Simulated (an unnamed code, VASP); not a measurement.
# CoTe: VASP beside the unnamed code

Aim: how closely do two programs agree when they are given the same cell, functional and k mesh? The cell comes out of the VASP series on this material, whose earlier steps may have relaxed, scaled or displaced it; both programs get it as it stands.

Calculated with the unnamed code; plane waves, with VASP 6.6.1 beside it; relaxation of cell and atoms at LDA.

**1. Set-up**

Symmetry: P6_3/mmc, No. 194, hexagonal system. Conventional cell: a = 3.817 Å, b = 3.817 Å, c = 5.159 Å, α = 90.00°, β = 90.00°, γ = 120.00°. Nearest to Te lie 6 Co at 2.55 Å. Nearest to Co lie 6 Te at 2.55 Å and 2 Co at 2.58 Å. Farther neighbours and most contacts between anions are not listed.

As a file:

```xyz
4
Lattice="3.8173 0.0000 0.0000 -1.9087 3.3059 0.0000 0.0000 0.0000 5.1590" Properties=species:S:1:pos:R:3 pbc="T T T"
Te    1.9087    1.1020    3.8692
Te    0.0000    2.2039    1.2897
Co    0.0000    0.0000    2.5795
Co    0.0000    0.0000    0.0000
```

**2. VASP: relaxation of cell and atoms, LDA**

The relaxed volume is the usual yardstick between codes: its relative difference is about their pressure difference at one cell divided by the bulk modulus.

Lines of VASP's logs that name or quote its potential files are left out.

Contents of INCAR:

```
SYSTEM = CoTe
PREC = Accurate
ENCUT = 450
EDIFF = 1E-06
NELM = 100
ISMEAR = 1
SIGMA = 0.15
LREAL = .FALSE.
ALGO = Normal
GGA = CA
NBANDS = 23
ISPIN = 2
MAGMOM = 0 0 2 -2
LMAXMIX = 4
LORBIT = 11
LWAVE = .FALSE.
LCHARG = .FALSE.
KPAR = 4
IBRION = 2
NSW = 50
ISIF = 3
EDIFFG = -0.004
```

Contents of POSCAR:

```
CoTe
1.0
    3.8173421259      0.0000000000      0.0000000000
   -1.9086710630      3.3059152560      0.0000000000
    0.0000000000      0.0000000000      5.1589646783
Te Co
2 2
Direct
    0.6666666667      0.3333333333      0.7500000000
    0.3333333333      0.6666666667      0.2500000000
    0.0000000000      0.0000000000      0.5000000000
    0.0000000000      0.0000000000      0.0000000000
```

Contents of KPOINTS:

```
Automatic mesh
0
Gamma
10 10 8
0 0 0
```

Potentials, in the order of the species: Te and Co (LDA family, release 64).

Launch:

```bash
> mpirun -np 4 vasp_std
```

Numbers of over 12 decimals in the logs are rounded to 6 here.

The program printed:

```text
[banner, memory and clock lines left out]
running    4 mpi-ranks, on    1 nodes
 distrk:  each k-point on    1 cores,    4 groups
 distr:  one band on    1 cores,    1 groups

 POSCAR found type information on POSCAR TeCo
 POSCAR found :  2 types and       4 ions
 LDA part: xc-table for (Slater(with rela. corr.)+CA(PZ))
 , standard interpolation
 POSCAR, INCAR and KPOINTS ok, starting setup
 FFT: planning ... GRIDC
 FFT: planning ... GRID_SOFT
 FFT: planning ... GRID
 WAVECAR not read
 entering main loop
       N       E                     dE             d eps       ncg     rms          rms(c)
DAV:   1     0.174784894959E+03    0.17478E+03   -0.11327E+04  6448   0.120E+03
DAV:   2    -0.139244814401E+02   -0.18871E+03   -0.17802E+03  6573   0.273E+02
DAV:   3    -0.247510373231E+02   -0.10827E+02   -0.10414E+02  8185   0.792E+01
DAV:   4    -0.250846184479E+02   -0.33358E+00   -0.33312E+00  7903   0.133E+01
DAV:   5    -0.250962913710E+02   -0.11673E-01   -0.11672E-01  8873   0.250E+00    0.173E+01
DAV:   6    -0.265826240024E+02   -0.14863E+01   -0.13232E+01  7028   0.588E+01    0.136E+01
DAV:   7    -0.247186237497E+02    0.18640E+01   -0.87307E+00  7533   0.525E+01    0.645E+00
DAV:   8    -0.246167859955E+02    0.10184E+00   -0.95464E-01  9006   0.111E+01    0.230E+00
DAV:   9    -0.246042893099E+02    0.12497E-01   -0.89902E-02  8606   0.358E+00    0.111E+00
DAV:  10    -0.246037891395E+02    0.50017E-03   -0.31027E-03  7553   0.492E-01    0.884E-01
DAV:  11    -0.246023545045E+02    0.14346E-02   -0.20482E-03  9499   0.561E-01    0.264E-01
DAV:  12    -0.246023815182E+02   -0.27014E-04   -0.51473E-04 10080   0.206E-01    0.622E-02
DAV:  13    -0.246023839812E+02   -0.24630E-05   -0.29573E-05  9809   0.736E-02    0.367E-02
DAV:  14    -0.246023794443E+02    0.45369E-05   -0.65116E-06  7835   0.311E-02    0.109E-02
DAV:  15    -0.246023790094E+02    0.43488E-06   -0.22333E-06  5415   0.121E-02
   1 F= -.24602379E+02 E0= -.24602460E+02  d E =-.246024E+02  mag=    -0.0000
 curvature:   0.00 expect dE= 0.000E+00 dE for cont linesearch  0.000E+00
 trial: gam= 0.00000 g(F)=  0.228E-47 g(S)=  0.411E-05 ort = 0.000E+00 (trialstep = 0.100E+01)
 search vector abs. value=  0.411E-05
 bond charge predicted
       N       E                     dE             d eps       ncg     rms          rms(c)
DAV:   1    -0.246024061126E+02   -0.26668E-04   -0.40742E-04  7513   0.243E-01    0.418E-02
DAV:   2    -0.246024309854E+02   -0.24873E-04   -0.30232E-04  7546   0.294E-01    0.516E-02
DAV:   3    -0.246023838173E+02    0.47168E-04   -0.13341E-04  7492   0.205E-01    0.109E-02
DAV:   4    -0.246023821626E+02    0.16547E-05   -0.74270E-06  7282   0.210E-02    0.434E-03
DAV:   5    -0.246023819942E+02    0.16838E-06   -0.22964E-07  3556   0.725E-03
   2 F= -.24602382E+02 E0= -.24602468E+02  d E =-.298483E-05  mag=     0.0000
 trial-energy change:   -0.000003  1 .order   -0.000003   -0.000004   -0.000002
 step:   2.2037(harm=  2.2037)  dis= 0.00000  next Energy=   -24.602384 (dE=-0.453E-05)
 reached required accuracy - stopping structural energy minimisation
```

Parts of OUTCAR (step 2):

```text
ion  position               nearest neighbor table
   1  0.667  0.333  0.750-   3 2.55   4 2.55   3 2.55   4 2.55   3 2.55   4 2.55   2 3.39   2 3.39
                             2 3.39   2 3.39   2 3.39   2 3.39
   2  0.333  0.667  0.250-   3 2.55   4 2.55   3 2.55   4 2.55   3 2.55   4 2.55   1 3.39   1 3.39
                             1 3.39   1 3.39   1 3.39   1 3.39
   3  0.000  0.000  0.500-   1 2.55   2 2.55   1 2.55   2 2.55   1 2.55   2 2.55   4 2.58   4 2.58

  LATTYP: Found a hexagonal cell.
 ALAT       =     3.8173421259
 C/A-ratio  =     1.3514546268

 Subroutine GETGRP returns: Found 24 space group operations
 (whereof 12 operations were pure point group operations)

The static configuration has the point symmetry D_3d.
 The point group associated with its full space group is D_6h.

 Found     70 irreducible k-points:

   k-points           NKPTS =     70   k-points in BZ     NKDIM =     70   number of bands    NBANDS=     23

   dimension x,y,z NGX =    28 NGY =   28 NGZ =   36
   dimension x,y,z NGXF=    56 NGYF=   56 NGZF=   72

   ENCUT  =  450.0 eV  33.07 Ry    5.75 a.u.   6.60  6.60  8.92*2*pi/ulx,y,z

   NELECT =      30.0000    total number of electrons

 k-points in reciprocal lattice and weights: Automatic mesh
   0.00000000  0.00000000  0.00000000       0.001
   0.10000000 -0.00000000  0.00000000       0.007
   0.20000000 -0.00000000  0.00000000       0.007
   0.30000000  0.00000000  0.00000000       0.007
   0.40000000  0.00000000  0.00000000       0.007
   0.50000000  0.00000000  0.00000000       0.004
   0.10000000  0.10000000  0.00000000       0.007
   0.20000000  0.10000000  0.00000000       0.015
   0.30000000  0.10000000  0.00000000       0.015
[...]
0.40000000  0.20000000  0.50000000       0.007
   0.30000000  0.30000000  0.50000000       0.007

 average (electrostatic) potential at core
       1 -84.7299       2 -84.7299       3 -76.5443       4 -76.5443

 E-fermi :  11.4673

 spin component 1
 k-point     1 :       0.0000    0.0000    0.0000
  band No.  band energies     occupation
    ...
     10       9.6659      1.00000
     11      10.6020      1.00000
     12      10.6020      1.00000
     13      10.6977      1.00000
     14      10.6977      1.00000
     15      12.0652     -0.00000
     16      13.0964     -0.00000
     17      13.7503     -0.00000
     18      13.7898     -0.00000
     19      13.7898     -0.00000
    ...

 k-point     2 :       0.1000   -0.0000    0.0000
  band No.  band energies     occupation
    ...
     10       9.7044      1.00000
     11      10.2916      1.00000
     12      10.6011      1.00000
     13      10.6822      1.00000
     14      10.6996      1.00000
     15      12.0112     -0.00000
     16      12.9639     -0.00000
     17      13.2038     -0.00000
     18      13.8067     -0.00000
     19      14.8606      0.00000
    ...

 k-point     3 :       0.2000   -0.0000    0.0000
  band No.  band energies     occupation
    ...
     10       9.8086      1.00000
     11      10.0093      1.00000
     12      10.4658      1.00000
     13      10.6480      1.00000
     14      10.7058      1.00000
     15      11.8037     -0.00338
     16      12.3228     -0.00000
     17      13.2552     -0.00000
     18      13.9605     -0.00000
     19      15.2029      0.00000
    ...

 k-point     4 :       0.3000    0.0000    0.0000
  band No.  band energies     occupation
    ...
     11       9.9440      1.00000
     12      10.2075      1.00000
     13      10.6084      1.00000
     14      10.7178      1.00000
     15      11.3092      1.02986
     16      11.7470     -0.01207
     17      13.0479     -0.00000
     18      14.2232     -0.00000
     19      15.0565      0.00000
     20      16.8401      0.00000
    ...

 k-point     5 :       0.4000    0.0000    0.0000
  band No.  band energies     occupation
    ...
     12      10.0584      1.00000
     13      10.5287      1.00000
     14      10.6999      1.00000
     15      10.7334      1.00000
     16      11.4042      0.82335
     17      12.8735     -0.00000
     18      14.4387     -0.00000
     19      15.0302      0.00000
     20      16.1733      0.00000
     21      16.4359      0.00000
    ...

 k-point     6 :       0.5000    0.0000    0.0000
  band No.  band energies     occupation
    ...
     12      10.1029      1.00000
     13      10.3050      1.00000
     14      10.6066      1.00000
     15      10.7417      1.00000
     16      11.3073      1.03072
     17      12.8230     -0.00000
     18      14.5181      0.00000
     19      15.0696      0.00000
     20      15.8926      0.00000
     21      16.2489      0.00000
    ...

  Total       -0.0059112     -0.0059112     -0.0088735      0.0000000      0.0000000      0.0000000
  in kB       -0.1455095     -0.1455095     -0.2184280      0.0000000      0.0000000      0.0000000
  external PRESSURE =      -0.1698157 kB  Pullay stress =       0.0000000 kB

  energy-cutoff  :      450.00
  volume of cell :       65.09
      direct lattice vectors                 reciprocal lattice vectors
     3.817247466  0.000000000  0.000000000     0.261968869  0.151247797 -0.000000000
    -1.908623733  3.305833278 -0.000000000    -0.000000000  0.302495594 -0.000000000
     0.000000000  0.000000000  5.157830801    -0.000000000  0.000000000  0.193879954

 POSITION                                       TOTAL-FORCE (eV/Angst)
 -----------------------------------------------------------------------------------
      1.90862      1.10194      3.86837        -0.000000     -0.000000      0.000000
     -0.00000      2.20389      1.28946         0.000000      0.000000      0.000000
      0.00000      0.00000      2.57892        -0.000000     -0.000000      0.000000
      0.00000      0.00000      0.00000        -0.000000      0.000000      0.000000
 -----------------------------------------------------------------------------------
    total drift:                               -0.000000      0.000000      0.000000

  FREE ENERGIE OF THE ION-ELECTRON SYSTEM (eV)
  ---------------------------------------------------
  free  energy   TOTEN  =       -24.6023819942 eV

  energy  without entropy=      -24.6026413859  energy(sigma->0) =      -24.60246846

 reached required accuracy - stopping structural energy minimisation

 total charge
# of ion       s       p       d       tot
------------------------------------------
    1        1.356   1.950   0.142   3.448
    2        1.356   1.950   0.142   3.448
    3        0.412   0.480   7.588   8.480
    4        0.412   0.480   7.588   8.480
--------------------------------------------------
tot          3.536   4.861  15.461  23.857

 magnetization (x)
# of ion       s       p       d       tot
------------------------------------------
    1        0.000   0.000   0.000   0.000
    2        0.000   0.000   0.000   0.000
    3        0.000   0.000   0.000   0.000
    4       -0.000  -0.000  -0.000  -0.000
--------------------------------------------------
tot          0.000   0.000   0.000   0.000

[... 1 further part left out ...]
```

The moments of the start collapse, so the state is non-magnetic; other starts or orders were not tried.

(Continued in part 2 of 2.)

[Lines on the potential files, build, host, timing and source positions are cut from VASP's logs without a mark.]

[Logs are printed without paths, hosts, clocks, repeated set-up lines and the standing remarks that a program may print on its own settings, such as how far it seeks lower states.]

[Hosts, paths, dates, database ids (printed as entryN), source tags and the programs' standing remarks are cut or masked in the printed files.]
